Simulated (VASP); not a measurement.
**FeSbS: single point with PBE**

The system is FeSbS.

```
CELL_PARAMETERS angstrom
5.97785 0.00000 0.00000
0.00000 5.88848 0.00000
2.25191 0.00000 5.53748
ATOMIC_POSITIONS crystal
Fe 0.70000 0.01500 0.30000
Fe 0.30000 0.51500 0.20000
Fe 0.30000 0.98500 0.70000
Fe 0.70000 0.48500 0.80000
Sb 0.14800 0.13000 0.13200
Sb 0.85200 0.63000 0.36800
Sb 0.85200 0.87000 0.86800
Sb 0.14800 0.37000 0.63200
S 0.64500 0.14400 0.66700
S 0.35500 0.64400 0.83300
S 0.35500 0.85600 0.33300
S 0.64500 0.35600 0.16700
```

```
Program                : VASP 6.6.1
Task                   : single point
Functional             : PBE
Potentials or basis    : VASP PAW PBE potentials, release 64 (Fe, Sb, S)
Cutoff                 : 520 eV
k mesh                 : 5 × 5 × 5
Occupations            : fermi-dirac, width 0.1 eV
Spin                   : no spin polarisation
Dipole correction      : no
Further INCAR settings : ALGO = Fast; EDIFF = 1e-06; NBANDS = 50
```

* Pressure: 3.4 GPa
* Largest force: 0.296 eV/Å
* Band gap on the k mesh: 0.64 eV, indirect (least direct gap 0.67 eV)

Forces on the atoms (eV/Å):
```
Fe  -0.114  0.089  0.259
Fe   0.114  0.089 -0.259
Fe   0.114 -0.089 -0.259
Fe  -0.114 -0.089  0.259
Sb   0.030  0.113  0.051
Sb  -0.030  0.113 -0.051
Sb  -0.030 -0.113 -0.051
Sb   0.030 -0.113  0.051
S   -0.110 -0.150  0.040
S    0.110 -0.150 -0.040
S    0.110  0.150 -0.040
S   -0.110  0.150  0.040
```

Stress tensor (GPa, compression positive):
```
3.86 0.00 0.75
0.00 3.16 0.00
0.75 0.00 3.19
```

Levels at points of the mesh, in eV from the valence-band top:
| k point | band 35 | band 36 | band 37 | band 38 | band 39 | band 40 | band 41 | band 42 |
| --- | --- | --- | --- | --- | --- | --- | --- | --- |
| (0.00, 0.00, 0.00) | -0.52 | -0.47 | -0.39 | -0.26 | 0.64 | 1.12 | 1.19 | 1.26 |

It took 4.3 min on 1 thread of Intel(R) Xeon(R) 6975P-C (Granite Rapids), with other jobs on the host, peak memory 0.52 GiB.

Caveat: spin-orbit coupling is left out, which moves the levels of the heavy elements; an odd mesh through Γ misses points on the zone boundary, where band edges often lie. Spin polarisation is off, so any magnetic state and its effect on volume and gap are missing.
